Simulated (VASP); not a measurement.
# TiRh (Pm-3m) in VASP: single point with PBEsol

Aim: the single point of TiRh with PBEsol.

Program: VASP 6.6.1. These are calculated values, not measurements. Logs are shortened: lines on timing, memory, paths and dates and some standing lists are left out, and cuts for length are marked.

### 1 The cell of the first run

The structure is cubic, space group Pm-3m (No. 221). Conventional cell: a = 3.072 Å, b = 3.072 Å, c = 3.072 Å, α = 90.00°, β = 90.00°, γ = 90.00°. Within 3.5 Å of Ti (site symmetry m-3m) lie 8 Rh at 2.66 Å and 6 Ti at 3.07 Å. Within 3.5 Å of Rh (site symmetry m-3m) lie 8 Ti at 2.66 Å and 6 Rh at 3.07 Å.

### 2 Single point, PBEsol

INCAR reads:

```
SYSTEM = TiRh
ALGO = Normal
EDIFF = 1E-6
ENCUT = 500
GGA = PS
GGA_COMPAT = .False.
ISIF = 2
ISMEAR = -1
LASPH = .True.
LCHARG = .False.
LREAL = .False.
LWAVE = .False.
NBANDS = 20
NELM = 120
PREC = Accurate
SIGMA = 0.1
```

KPOINTS reads:

```
k-points
0
Gamma
  12 12 12
  0 0 0
```

POSCAR reads:

```
TiRh
1.0
    3.0719811459      0.0000000000      0.0000000000
    0.0000000000      3.0719811459      0.0000000000
    0.0000000000      0.0000000000      3.0719811459
Ti Rh
1 1
Direct
    0.5000000000      0.5000000000      0.5000000000
    0.0000000000      0.0000000000      0.0000000000
```

Potentials or basis: VASP PAW PBE potentials, release 64 (Ti_sv, Rh_pv).

Launch:

```bash
$ cat potpaw_PBE.64/Ti_sv/POTCAR potpaw_PBE.64/Rh_pv/POTCAR > POTCAR
$ mpirun -np 1 vasp_std > vasp.out
```

OUTCAR:

```text
SYSTEM = TiRh
   EDIFF = 1E-6
   ENCUT = 500
   GGA = PS
   ISIF = 2
   ISMEAR = -1
   LASPH = .True.
   LREAL = .False.
   NELM = 120
   PREC = Accurate

 ion  position               nearest neighbor table
   1  0.500  0.500  0.500-   2 2.66   2 2.66   2 2.66   2 2.66   2 2.66   2 2.66   2 2.66   2 2.66

   2  0.000  0.000  0.000-   1 2.66   1 2.66   1 2.66   1 2.66   1 2.66   1 2.66   1 2.66   1 2.66

  LATTYP: Found a simple cubic cell.
 ALAT       =     3.0719811459

  Lattice vectors:

 A1 = (   3.0719811459,   0.0000000000,   0.0000000000)
 A2 = (   0.0000000000,   3.0719811459,   0.0000000000)
 A3 = (   0.0000000000,   0.0000000000,   3.0719811459)

Analysis of symmetry for initial positions (statically):
=====================================================================
 Subroutine PRICEL returns:
 Original cell was already a primitive cell.

 Routine SETGRP: Setting up the symmetry group for a
 simple cubic supercell.

 Subroutine GETGRP returns: Found 48 space group operations
 (whereof 48 operations were pure point group operations)
 out of a pool of 48 trial point group operations.

The static configuration has the point symmetry O_h .

Analysis of symmetry for dynamics (positions and initial velocities):
=====================================================================
 Subroutine PRICEL returns:
 Original cell was already a primitive cell.

 Routine SETGRP: Setting up the symmetry group for a
 simple cubic supercell.

 Subroutine GETGRP returns: Found 48 space group operations
 (whereof 48 operations were pure point group operations)
 out of a pool of 48 trial point group operations.

The dynamic configuration has the point symmetry O_h .

 Subroutine INISYM returns: Found 48 space group operations
 (whereof 48 operations are pure point group operations),
 and found     1 'primitive' translations

----------------------------------------------------------------------------------------

                                     Primitive cell

  volume of cell :      28.9905

  direct lattice vectors                    reciprocal lattice vectors
     3.071981146  0.000000000  0.000000000     0.325522831  0.000000000  0.000000000
     0.000000000  3.071981146  0.000000000     0.000000000  0.325522831  0.000000000
     0.000000000  0.000000000  3.071981146     0.000000000  0.000000000  0.325522831

  length of vectors
     3.071981146  3.071981146  3.071981146     0.325522831  0.325522831  0.325522831

  position of ions in fractional coordinates (direct lattice)
     0.500000000  0.500000000  0.500000000
     0.000000000  0.000000000  0.000000000

  ion indices of the primitive-cell ions
   primitive index   ion index
                 1           1
                 2           2

----------------------------------------------------------------------------------------

 KPOINTS: k-points

Automatic generation of k-mesh.
 Grid dimensions read from file:
 generate k-points for:   12   12   12

 Generating k-lattice:

  Cartesian coordinates                     Fractional coordinates (reciprocal lattice)
     0.027126903  0.000000000  0.000000000     0.083333333  0.000000000  0.000000000
     0.000000000  0.027126903  0.000000000     0.000000000  0.083333333  0.000000000
     0.000000000  0.000000000  0.027126903     0.000000000  0.000000000  0.083333333

  Length of vectors
     0.027126903  0.027126903  0.027126903

  Shift w.r.t. Gamma in fractional coordinates (k-lattice)
     0.000000000  0.000000000  0.000000000

 Subroutine IBZKPT returns following result:
 ===========================================

 Found     84 irreducible k-points:

 Following reciprocal coordinates:
            Coordinates               Weight
  0.000000  0.000000  0.000000      1.000000
  0.083333  0.000000  0.000000      6.000000
  0.166667  0.000000  0.000000      6.000000
  0.250000  0.000000  0.000000      6.000000
  0.333333  0.000000  0.000000      6.000000
  0.416667  0.000000  0.000000      6.000000
[... 16 lines left out ...]
  0.333333  0.333333  0.000000     12.000000
  0.416667  0.333333  0.000000     24.000000
 [... further k-points ...]
   k-points           NKPTS =     84   k-points in BZ     NKDIM =     84   number of bands    NBANDS=     20
   number of dos      NEDOS =    301   number of ions     NIONS =      2
   total plane-waves  NPLWV =  13824
   dimension x,y,z NGX =    24 NGY =   24 NGZ =   24
   dimension x,y,z NGXF=    48 NGYF=   48 NGZF=   48
   ions per type =               1   1
   NGX,Y,Z   is equivalent  to a cutoff of  12.99, 12.99, 12.99 a.u.
   NGXF,Y,Z  is equivalent  to a cutoff of  25.98, 25.98, 25.98 a.u.
 SYSTEM =  TiRh
   PREC   = accura    normal or accurate (medium, high low for compatibility)
   ISTART =      0    job   : 0-new  1-cont  2-samecut
   ICHARG =      2    charge: 1-file 2-atom 10-const
   ISPIN  =      1    spin polarized calculation?
   LNONCOLLINEAR =      F non collinear calculations
   LSORBIT =      F    spin-orbit coupling
   LASPH  =      T    aspherical Exc in radial PAW
   ENCUT  =  500.0 eV  36.75 Ry    6.06 a.u.   5.60  5.60  5.60*2*pi/ulx,y,z
   NELM   =    120;   NELMIN=  2; NELMDL= -5     # of ELM steps
   EDIFF  = 0.1E-05   stopping-criterion for ELM
   LREAL  =      F    real-space projection
   EDIFFG = 0.1E-04   stopping-criterion for IOM
   NSW    =      0    number of steps for IOM
   IBRION =     -1    ionic relax: 0-MD 1-quasi-New 2-CG
   NFREE  =      0    steps in history (QN), initial steepest desc. (CG)
   ISIF   =      2    stress and relaxation
   ISYM   =      2    0-nonsym 1-usesym 2-fastsym
   POTIM  = 0.5000    time-step for ionic-motion
   TEBEG  =    0.0;   TEEND  =   0.0 temperature during run
   PSTRESS=    0.0 pullay stress
   NELECT =      27.0000    total number of electrons
   NUPDOWN=      -1.0000    fix difference up-down
   EMIN   =  10.00;   EMAX   =-10.00  energy-range for DOS
   EFERMI =   0.00;   METHOD = LEGACY
   ISMEAR =    -1;   SIGMA  =   0.10  broadening in eV -4-tet -1-fermi 0-gaus
   EFERMI_NEDOS =   21; number of points for ismear=-14 and -15
   IALGO  =     38    algorithm
   IMIX   =      4    mixing-type and parameters
     AMIX     =   0.40;   BMIX     =  1.00
     AMIX_MAG =   1.60;   BMIX_MAG =  1.00
  volume/ion in A,a.u.               =      14.50        97.82
  Fermi-wavevector in a.u.,A,eV,Ry     =   1.598739  3.021178 34.776029  2.555966
  Thomas-Fermi vector in A             =   2.696141
   LORBIT       =      0    0 simple, 1 ext, 2 COOP (PROOUT), +10 PAW based schemes
   GGA     = PS    functional components
   LHFCALC =     F    Hartree Fock is set to
   AEXX    =    0.0000 exact exchange contribution
   IVDW    =     0    specifies the selected vdW correction
   LEPSILON=     F    determine dielectric tensor
   LRPA    =     F    only Hartree local field effects (RPA)
 non-spin polarized calculation
  energy-cutoff  :      500.00
  volume of cell :       28.99
 maximum number of plane-waves:       756
 NGX is ok and might be reduce to    24
   NGX = 11   NGY = 11   NGZ = 11

 number of electron      27.0000016 magnetization

 Free energy of the ion-electron system (eV)
  ---------------------------------------------------
  ext. energy  EPLUGINS =         0.00000000
  ---------------------------------------------------
  free energy    TOTEN  =       -17.96711702 eV

  energy without entropy =      -17.87959419  energy(sigma->0) =      -17.92335561

 E-fermi :  11.1591     XC(G=0): -13.2071

 val. band max:       11.1512804127   @ k =   0.5000   0.1667   0.0833
 cond. band min:      11.1730893961   @ k =   0.2500   0.0833   0.0000
 fundamental gap:      0.0218089834
 Fermi energy:        11.1590850206

 k-point     1 :       0.0000    0.0000    0.0000
  band No.  band energies     occupation
      1     -46.1443      2.00000
      2     -35.6816      2.00000
      3     -35.6816      2.00000
      4     -35.6816      2.00000
      5     -22.3698      2.00000
      6     -22.3698      2.00000
[... 12 lines left out ...]
     19      19.9026      0.00000
     20      19.9026      0.00000

 k-point     2 :       0.0833    0.0000    0.0000
  band No.  band energies     occupation
      1     -46.1431      2.00000
      2     -35.6876      2.00000
      3     -35.6808      2.00000
      4     -35.6808      2.00000
      5     -22.3864      2.00000
      6     -22.3695      2.00000
[... 12 lines left out ...]
     19      19.3481      0.00000
     20      20.2945      0.00000

 k-point     3 :       0.1667    0.0000    0.0000
  band No.  band energies     occupation
      1     -46.1398      2.00000
      2     -35.7039      2.00000
      3     -35.6787      2.00000
      4     -35.6787      2.00000
      5     -22.4314      2.00000
      6     -22.3686      2.00000
[... 12 lines left out ...]
     19      18.0554      0.00000
     20      21.3196      0.00000

 k-point     4 :       0.2500    0.0000    0.0000
  band No.  band energies     occupation
      1     -46.1353      2.00000
      2     -35.7262      2.00000
      3     -35.6758      2.00000
      4     -35.6758      2.00000
      5     -22.4924      2.00000
      6     -22.3674      2.00000
[... 12 lines left out ...]
     19      16.5751      0.00000
     20      22.7305      0.00000

 k-point     5 :       0.3333    0.0000    0.0000
  band No.  band energies     occupation
      1     -46.1308      2.00000
      2     -35.7484      2.00000
      3     -35.6729      2.00000
      4     -35.6729      2.00000
      5     -22.5530      2.00000
      6     -22.3661      2.00000
[... 12 lines left out ...]
     19      15.3050      0.00000
     20      24.3520      0.00000
[... 353 lines left out ...]
      6     -22.4637      2.00000
[... 12 lines left out ...]
     19      14.8680      0.00000
     20      21.4242      0.00000

 k-point    22 :       0.5000    0.2500    0.0000
  band No.  band energies     occupation
      1     -46.1137      2.00000
      2     -35.7733      2.00000
      3     -35.7233      2.00000
      4     -35.6655      2.00000
      5     -22.5851      2.00000
      6     -22.4620      2.00000
[... 12 lines left out ...]
     19      14.3304      0.00000
     20      22.1278      0.00000

 k-point    23 :       0.3333    0.3333    0.0000
  band No.  band energies     occupation
      1     -46.1133      2.00000
      2     -35.7526      2.00000
      3     -35.7464      2.00000
      4     -35.6657      2.00000
      5     -22.5296      2.00000
      6     -22.5117      2.00000
[... 12 lines left out ...]
     19      15.6450      0.00000
     20      20.0433      0.00000

 k-point    24 :       0.4167    0.3333    0.0000
  band No.  band energies     occupation
      1     -46.1089      2.00000
      2     -35.7682      2.00000
      3     -35.7496      2.00000
      4     -35.6639      2.00000
      5     -22.5583      2.00000
      6     -22.5122      2.00000
[... 12 lines left out ...]
     19      14.7217      0.00000
     20      20.3883      0.00000

 [... further k-points ...]
[... 5 lines left out ...]
  --------------------------------------------------------------------------------------
  -------------------------------------------------------------------------------------
  Total       -0.0272842     -0.0272842     -0.0272842      0.0000000      0.0000000     -0.0000000
  in kB       -1.5078798     -1.5078798     -1.5078798      0.0000000      0.0000000     -0.0000000
  external PRESSURE =      -1.5078798 kB  Pullay stress =       0.0000000 kB

 VOLUME and BASIS-vectors are now :
 -----------------------------------------------------------------------------
  energy-cutoff  :      500.00
  volume of cell :       28.99
      direct lattice vectors                 reciprocal lattice vectors
     3.071981146  0.000000000  0.000000000     0.325522831  0.000000000  0.000000000
     0.000000000  3.071981146  0.000000000     0.000000000  0.325522831  0.000000000
     0.000000000  0.000000000  3.071981146     0.000000000  0.000000000  0.325522831

 POSITION                                       TOTAL-FORCE (eV/Angst)
 -----------------------------------------------------------------------------------
      1.53599      1.53599      1.53599         0.000000      0.000000      0.000000
      0.00000      0.00000      0.00000         0.000000      0.000000      0.000000
 -----------------------------------------------------------------------------------
    total drift:                                0.000000      0.000000     -0.000000

  FREE ENERGIE OF THE ION-ELECTRON SYSTEM (eV)
  ---------------------------------------------------
  free  energy   TOTEN  =       -17.9671170205 eV

  energy  without entropy=      -17.8795941928  energy(sigma->0) =      -17.92335561
```

Wall time 22 s (1 thread of Intel Xeon 8481C, shared host); peak memory 0.17 GiB.

What came out:

```
Free energy            : -17.9671 eV
Pressure               : -0.2 GPa
Band gap on the k mesh : zero (an odd number of electrons rules out a gap without spin polarisation)
```

Caveat: the PAW data sets were made with another functional, which shifts forces and pressure a little.

The gap in the log of VASP goes by the Fermi energy; the results here count the filled bands.